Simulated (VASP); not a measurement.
# ZrAg2 (I4/mmm) in VASP: further runs

The runs below take ZrAg2 through single point, with PBEsol.

Everything below comes from runs of VASP 6.6.1. Logs are shortened: lines on timing, memory, paths and dates and some standing lists are left out, and cuts for length are marked.

**1. The cell of the first run**

It takes space group I4/mmm (No. 139, tetragonal). Conventional cell: a = 3.617 Å, b = 3.617 Å, c = 8.680 Å, α = 90.00°, β = 90.00°, γ = 90.00°. Within 3.8 Å of Zr (site symmetry 4/mmm) lie 10 Ag at 2.86 to 2.95 Å and 4 Zr at 3.62 Å. Ag (site symmetry 4mm) has 5 Zr at 2.86 to 2.95 Å and 9 Ag at 2.91 to 3.62 Å within 3.8 Å.

**2. Single point, PBEsol (biaxial strain in the a-b plane: +3.0 %, then relaxed in part)**

The input, INCAR:

```
SYSTEM = ZrAg2
ALGO = Fast ; EDIFF = 1E-6
ENCUT = 520 ; GGA = PS
ISIF = 2 ; ISMEAR = 0
LASPH = .TRUE. ; LCHARG = .FALSE.
LREAL = .FALSE. ; LWAVE = .FALSE.
NBANDS = 43 ; NELM = 100
PREC = Accurate ; SIGMA = 0.1
```

The input, KPOINTS:

```
k-points
0
G
  10 10 4
  0 0 0
```

The input, POSCAR:

```
ZrAg2
1.0
    3.6170623621      0.0000000000      0.0000000000
    0.0000000000      3.6170623621      0.0000000000
    0.0000000000      0.0000000000      8.6796634554
Zr Ag
2 4
Direct
    0.0000000000      0.0000000000      0.0000000000
    0.5000000000      0.5000000000      0.5000000000
    0.5000000000      0.5000000000      0.1702790406
    0.0000000000      0.0000000000      0.3297209594
    0.0000000000      0.0000000000      0.6702790406
    0.5000000000      0.5000000000      0.8297209594
```

Potentials or basis: VASP PAW PBE potentials, release 64 (Zr_sv, Ag).

Run with:

```bash
$ cat potpaw_PBE.64/Zr_sv/POTCAR potpaw_PBE.64/Ag/POTCAR > POTCAR
$ mpirun -np 1 vasp_std > vasp.out
```

OUTCAR:

```text
SYSTEM = ZrAg2
   EDIFF = 1E-6
   ENCUT = 520
   GGA = PS
   ISIF = 2
   ISMEAR = 0
   LASPH = .TRUE.
   LREAL = .FALSE.
   NELM = 100
   PREC = Accurate

 ion  position               nearest neighbor table
   1  0.000  0.000  0.000-   4 2.86   5 2.86   3 2.95   6 2.95   3 2.95   6 2.95   3 2.95   6 2.95
                             3 2.95   6 2.95
   2  0.500  0.500  0.500-   3 2.86   6 2.86   5 2.95   4 2.95   4 2.95   5 2.95   4 2.95   5 2.95
                             4 2.95   5 2.95
   3  0.500  0.500  0.170-   2 2.86   4 2.91   4 2.91   4 2.91   4 2.91   1 2.95   1 2.95   1 2.95
                             1 2.95   6 2.96
   4  0.000  0.000  0.330-   1 2.86   3 2.91   3 2.91   3 2.91   3 2.91   2 2.95   2 2.95   2 2.95
                             2 2.95   5 2.96
   5  0.000  0.000  0.670-   1 2.86   6 2.91   6 2.91   6 2.91   6 2.91   2 2.95   2 2.95   2 2.95
                             2 2.95   4 2.96
   6  0.500  0.500  0.830-   2 2.86   5 2.91   5 2.91   5 2.91   5 2.91   1 2.95   1 2.95   1 2.95
                             1 2.95   3 2.96

  LATTYP: Found a simple tetragonal cell.
 ALAT       =     3.6170623621
 C/A-ratio  =     2.3996444038

  Lattice vectors:

 A1 = (   3.6170623621,   0.0000000000,   0.0000000000)
 A2 = (   0.0000000000,   3.6170623621,   0.0000000000)
 A3 = (   0.0000000000,   0.0000000000,   8.6796634554)

Analysis of symmetry for initial positions (statically):
=====================================================================
 Subroutine PRICEL returns following result:

  LATTYP: Found a body centered tetragonal cell.
 ALAT       =     3.6170623621
 C/A-ratio  =     2.3996444038

  Lattice vectors:

 A1 = (   1.8085311810,  -1.8085311810,  -4.3398317277)
 A2 = (  -1.8085311810,   1.8085311810,  -4.3398317277)
 A3 = (   1.8085311810,   1.8085311811,   4.3398317277)

   2 primitive cells build up your supercell.

 Routine SETGRP: Setting up the symmetry group for a
 simple tetragonal supercell.

 Subroutine GETGRP returns: Found 16 space group operations
 (whereof 16 operations were pure point group operations)
 out of a pool of 16 trial point group operations.

The static configuration has the point symmetry D_4h.

Analysis of symmetry for dynamics (positions and initial velocities):
=====================================================================
 Subroutine PRICEL returns following result:

  LATTYP: Found a body centered tetragonal cell.
 ALAT       =     3.6170623621
 C/A-ratio  =     2.3996444038

  Lattice vectors:

 A1 = (   1.8085311810,  -1.8085311810,  -4.3398317277)
 A2 = (  -1.8085311810,   1.8085311810,  -4.3398317277)
 A3 = (   1.8085311810,   1.8085311811,   4.3398317277)

   2 primitive cells build up your supercell.

 Routine SETGRP: Setting up the symmetry group for a
 simple tetragonal supercell.

 Subroutine GETGRP returns: Found 16 space group operations
 (whereof 16 operations were pure point group operations)
 out of a pool of 16 trial point group operations.

The dynamic configuration has the point symmetry D_4h.

 Subroutine INISYM returns: Found 16 space group operations
 (whereof 16 operations are pure point group operations),
 and found     2 'primitive' translations

----------------------------------------------------------------------------------------

                                     Primitive cell

  volume of cell :      56.7786

  direct lattice vectors                    reciprocal lattice vectors
     1.808531181 -1.808531181 -4.339831728     0.276467448  0.000000000 -0.115211840
    -1.808531181  1.808531181 -4.339831728     0.000000000  0.276467448 -0.115211840
     1.808531181  1.808531181  4.339831728     0.276467448  0.276467448  0.000000000

  length of vectors
     5.037430842  5.037430842  5.037430842     0.299512968  0.299512968  0.390984014

  position of ions in fractional coordinates (direct lattice)
     0.000000000  0.000000000  0.000000000
     0.329720959  0.329720959  0.000000000
     0.670279041  0.670279041  0.000000000

  ion indices of the primitive-cell ions
   primitive index   ion index
                 1           1
                 2           5
                 3           4

----------------------------------------------------------------------------------------

 KPOINTS: k-points

Automatic generation of k-mesh.
 Grid dimensions read from file:
 generate k-points for:   10   10    4

 Generating k-lattice:

  Cartesian coordinates                     Fractional coordinates (reciprocal lattice)
     0.027646745  0.000000000  0.000000000     0.100000000  0.000000000  0.000000000
     0.000000000  0.027646745  0.000000000     0.000000000  0.100000000  0.000000000
     0.000000000  0.000000000  0.028802960     0.000000000  0.000000000  0.250000000

  Length of vectors
     0.027646745  0.027646745  0.028802960

  Shift w.r.t. Gamma in fractional coordinates (k-lattice)
     0.000000000  0.000000000  0.000000000

 Subroutine IBZKPT returns following result:
 ===========================================

 Found     63 irreducible k-points:

 Following reciprocal coordinates:
            Coordinates               Weight
  0.000000  0.000000  0.000000      1.000000
  0.100000  0.000000  0.000000      4.000000
  0.200000  0.000000  0.000000      4.000000
  0.300000  0.000000  0.000000      4.000000
  0.400000  0.000000  0.000000      4.000000
  0.500000  0.000000  0.000000      2.000000
[... 16 lines left out ...]
  0.100000  0.000000  0.250000      8.000000
  0.200000  0.000000  0.250000      8.000000
 [... further k-points ...]
   k-points           NKPTS =     63   k-points in BZ     NKDIM =     63   number of bands    NBANDS=     43
   number of dos      NEDOS =    301   number of ions     NIONS =      6
   total plane-waves  NPLWV =  54880
   dimension x,y,z NGX =    28 NGY =   28 NGZ =   70
   dimension x,y,z NGXF=    56 NGYF=   56 NGZF=  140
   ions per type =               2   4
   NGX,Y,Z   is equivalent  to a cutoff of  12.87, 12.87, 13.41 a.u.
   NGXF,Y,Z  is equivalent  to a cutoff of  25.74, 25.74, 26.81 a.u.
 SYSTEM =  ZrAg2
   PREC   = accura    normal or accurate (medium, high low for compatibility)
   ISTART =      0    job   : 0-new  1-cont  2-samecut
   ICHARG =      2    charge: 1-file 2-atom 10-const
   ISPIN  =      1    spin polarized calculation?
   LNONCOLLINEAR =      F non collinear calculations
   LSORBIT =      F    spin-orbit coupling
   LASPH  =      T    aspherical Exc in radial PAW
   ENCUT  =  520.0 eV  38.22 Ry    6.18 a.u.   6.73  6.73 16.14*2*pi/ulx,y,z
   NELM   =    100;   NELMIN=  2; NELMDL= -5     # of ELM steps
   EDIFF  = 0.1E-05   stopping-criterion for ELM
   LREAL  =      F    real-space projection
[... 7 lines left out ...]
   TEBEG  =    0.0;   TEEND  =   0.0 temperature during run
   PSTRESS=    0.0 pullay stress
   NELECT =      68.0000    total number of electrons
   NUPDOWN=      -1.0000    fix difference up-down
   EMIN   =  10.00;   EMAX   =-10.00  energy-range for DOS
   EFERMI =   0.00;   METHOD = LEGACY
   ISMEAR =     0;   SIGMA  =   0.10  broadening in eV -4-tet -1-fermi 0-gaus
   EFERMI_NEDOS =   21; number of points for ismear=-14 and -15
   IALGO  =     68    algorithm
   IMIX   =      4    mixing-type and parameters
     AMIX     =   0.40;   BMIX     =  1.00
     AMIX_MAG =   1.60;   BMIX_MAG =  1.00
  volume/ion in A,a.u.               =      18.93       127.72
  Fermi-wavevector in a.u.,A,eV,Ry     =   1.379874  2.607584 25.906213  1.904053
  Thomas-Fermi vector in A             =   2.504803
   LORBIT       =      0    0 simple, 1 ext, 2 COOP (PROOUT), +10 PAW based schemes
   GGA     = PS    functional components
   LHFCALC =     F    Hartree Fock is set to
   AEXX    =    0.0000 exact exchange contribution
   IVDW    =     0    specifies the selected vdW correction
   LEPSILON=     F    determine dielectric tensor
   LRPA    =     F    only Hartree local field effects (RPA)
 non-spin polarized calculation
 RMM-DIIS sequential band-by-band and
 Gauss-broadening in eV      SIGMA  =   0.10
  energy-cutoff  :      520.00
  volume of cell :      113.56
 maximum number of plane-waves:      3084
 NGX is ok and might be reduce to    28
   NGX = 13   NGY = 13   NGZ = 33

 number of electron      68.0000015 magnetization

 Free energy of the ion-electron system (eV)
  ---------------------------------------------------
  ext. energy  EPLUGINS =         0.00000000
  ---------------------------------------------------
  free energy    TOTEN  =       -31.86964591 eV

  energy without entropy =      -31.85324587  energy(sigma->0) =      -31.86144589

 E-fermi :   9.0853     XC(G=0): -11.9974

 val. band max:        9.0588642289   @ k =   0.2000   0.2000   0.2500
 cond. band min:       9.0875298533   @ k =   0.5000   0.1000   0.5000
 fundamental gap:      0.0286656244
 Fermi energy:         9.0853049043

 k-point     1 :       0.0000    0.0000    0.0000
  band No.  band energies     occupation
      1     -40.3857      2.00000
      2     -40.3849      2.00000
      3     -18.5346      2.00000
      4     -18.5221      2.00000
      5     -18.3101      2.00000
      6     -18.3101      2.00000
[... 35 lines left out ...]
     42      12.0345      0.00000
     43      13.5477      0.00000

 k-point     2 :       0.1000    0.0000    0.0000
  band No.  band energies     occupation
      1     -40.3847      2.00000
      2     -40.3839      2.00000
      3     -18.5324      2.00000
      4     -18.5204      2.00000
      5     -18.3262      2.00000
      6     -18.3247      2.00000
[... 35 lines left out ...]
     42      12.3121      0.00000
     43      13.0552      0.00000

 k-point     3 :       0.2000    0.0000    0.0000
  band No.  band energies     occupation
      1     -40.3821      2.00000
      2     -40.3814      2.00000
      3     -18.5263      2.00000
      4     -18.5163      2.00000
      5     -18.3682      2.00000
      6     -18.3667      2.00000
[... 919 lines left out ...]
      6     -18.3249      2.00000
[... 35 lines left out ...]
     42      12.1354      0.00000
     43      13.6321      0.00000

 k-point    24 :       0.2000    0.0000    0.2500
  band No.  band energies     occupation
      1     -40.3820      2.00000
      2     -40.3815      2.00000
      3     -18.5249      2.00000
      4     -18.5178      2.00000
      5     -18.3680      2.00000
      6     -18.3669      2.00000
[... 35 lines left out ...]
     42      12.1384      0.00000
     43      12.8135      0.00000

 [... further k-points ...]

------------------------ aborting loop because EDIFF is reached ----------------------------------------

  FORCE on cell =-STRESS in cart. coord.  units (eV):
  Direction    XX          YY          ZZ          XY          YZ          ZX
  --------------------------------------------------------------------------------------
  -------------------------------------------------------------------------------------
  Total       -3.8292277     -3.8292277     -0.0486093      0.0000000      0.0000000     -0.0000000
  in kB      -54.0265075    -54.0265075     -0.6858276      0.0000000      0.0000000     -0.0000000
  external PRESSURE =     -36.2462809 kB  Pullay stress =       0.0000000 kB

 VOLUME and BASIS-vectors are now :
 -----------------------------------------------------------------------------
  energy-cutoff  :      520.00
  volume of cell :      113.56
      direct lattice vectors                 reciprocal lattice vectors
     3.617062362  0.000000000  0.000000000     0.276467448  0.000000000  0.000000000
     0.000000000  3.617062362  0.000000000     0.000000000  0.276467448  0.000000000
     0.000000000  0.000000000  8.679663455     0.000000000  0.000000000  0.115211840

 POSITION                                       TOTAL-FORCE (eV/Angst)
 -----------------------------------------------------------------------------------
      0.00000      0.00000      0.00000         0.000000      0.000000      0.000000
      1.80853      1.80853      4.33983         0.000000      0.000000      0.000000
      1.80853      1.80853      1.47796        -0.000000     -0.000000     -0.001090
      0.00000      0.00000      2.86187         0.000000      0.000000      0.001090
      0.00000      0.00000      5.81780        -0.000000      0.000000     -0.001090
      1.80853      1.80853      7.20170         0.000000     -0.000000      0.001090
 -----------------------------------------------------------------------------------
    total drift:                                0.000000      0.000000      0.000000

  FREE ENERGIE OF THE ION-ELECTRON SYSTEM (eV)
  ---------------------------------------------------
  free  energy   TOTEN  =       -31.8696459138 eV

  energy  without entropy=      -31.8532458750  energy(sigma->0) =      -31.86144589
```

Wall time 3.9 min (1 thread of Intel Xeon 6975P-C (Granite Rapids), shared host); peak memory 0.39 GiB.

What came out:

```yaml
Free_energy: -31.8696 eV
Pressure: -3.6 GPa
Band_gap_on_the_k_mesh: zero (bands 34 and 35 overlap by 0.05 eV)
```

Caveat: the cell differs from its parent crystal (biaxial strain in the a-b plane: +3.0 %, then relaxed in part); the stress differs along the axes, from -5 to -0 GPa; the PAW data sets were made with another functional, which shifts forces and pressure a little.

**3. Single point, PBEsol (biaxial strain in the a-b plane: +3.0 %)**

The input, INCAR:

```
SYSTEM = ZrAg2
  PREC = Accurate
  ENCUT = 520
  EDIFF = 1E-6
  ISMEAR = 0
  SIGMA = 0.1
  LREAL = .FALSE.
  LASPH = .TRUE.
  NELM = 100
  ALGO = Fast
  ISIF = 2
  LWAVE = .FALSE.
  LCHARG = .TRUE.
  GGA = PS
  LELF = .TRUE.
  LVHAR = .TRUE.
  NBANDS = 43
```

The input, KPOINTS:

```
regular mesh
0
G
  10 10 4
  0 0 0
```

The input, POSCAR:

```
ZrAg2
1.0
    3.6170623621      0.0000000000      0.0000000000
    0.0000000000      3.6170623621      0.0000000000
    0.0000000000      0.0000000000      8.7401055387
Zr Ag
2 4
Direct
    0.0000000000      0.0000000000      0.0000000000
    0.5000000000      0.5000000000      0.5000000000
    0.5000000000      0.5000000000      0.1709532117
    0.0000000000      0.0000000000      0.3290467883
    0.0000000000      0.0000000000      0.6709532117
    0.5000000000      0.5000000000      0.8290467883
```

Potentials or basis: VASP PAW PBE potentials, release 64 (Zr_sv, Ag).

Run with:

```bash
$ cat potpaw_PBE.64/Zr_sv/POTCAR potpaw_PBE.64/Ag/POTCAR > POTCAR
$ mpirun -np 1 vasp_std > vasp.out
```

It took 3.8 min on 1 thread of Intel Xeon 6975P-C (Granite Rapids), shared host; peak memory 0.39 GiB.

Results (log left out):

```yaml
Free_energy: -31.8657 eV
Pressure: -4.5 GPa
Largest_force: 0.038 eV/Å
Band_gap_on_the_k_mesh: zero (bands 34 and 35 overlap by 0.05 eV)
```

Forces on the atoms (eV/Å):
```
Zr   0.000  0.000  0.000
Zr   0.000  0.000  0.000
Ag   0.000  0.000 -0.038
Ag   0.000  0.000  0.038
Ag   0.000  0.000 -0.038
Ag   0.000  0.000  0.038
```

Stress tensor (GPa, compression positive):
```
-5.98  0.00  0.00
 0.00 -5.98  0.00
 0.00  0.00 -1.55
```

Levels at points of the mesh, in eV from the Fermi level:
| k point | band 31 | band 32 | band 33 | band 34 | band 35 | band 36 | band 37 | band 38 |
| --- | --- | --- | --- | --- | --- | --- | --- | --- |
| (0.00, 0.00, 0.00) | -3.71 | -1.79 | -0.16 | -0.11 | 0.55 | 0.55 | 1.81 | 1.90 |
| (0.50, 0.00, 0.00) | -2.24 | -2.24 | -0.96 | -0.96 | 0.16 | 0.16 | 1.24 | 1.24 |
| (0.50, 0.50, 0.00) | -2.01 | -2.01 | -0.76 | -0.76 | 0.69 | 0.69 | 0.91 | 0.91 |
| (0.00, 0.00, 0.50) | -2.61 | -2.61 | -0.14 | -0.14 | 1.04 | 1.04 | 1.04 | 1.04 |
| (0.50, 0.00, 0.50) | -2.46 | -2.46 | -0.27 | -0.27 | 0.60 | 0.60 | 0.82 | 0.82 |
| (0.50, 0.50, 0.50) | -1.60 | -1.60 | -1.60 | -1.60 | 0.40 | 0.40 | 2.36 | 2.36 |

Caveat: the cell differs from its parent crystal (biaxial strain in the a-b plane: +3.0 %); the cell stands under tension; the PAW data sets were made with another functional, which shifts forces and pressure a little.

(Continued in part 2 of 3.)

The gap in the log of VASP goes by the Fermi energy; the results here count the filled bands.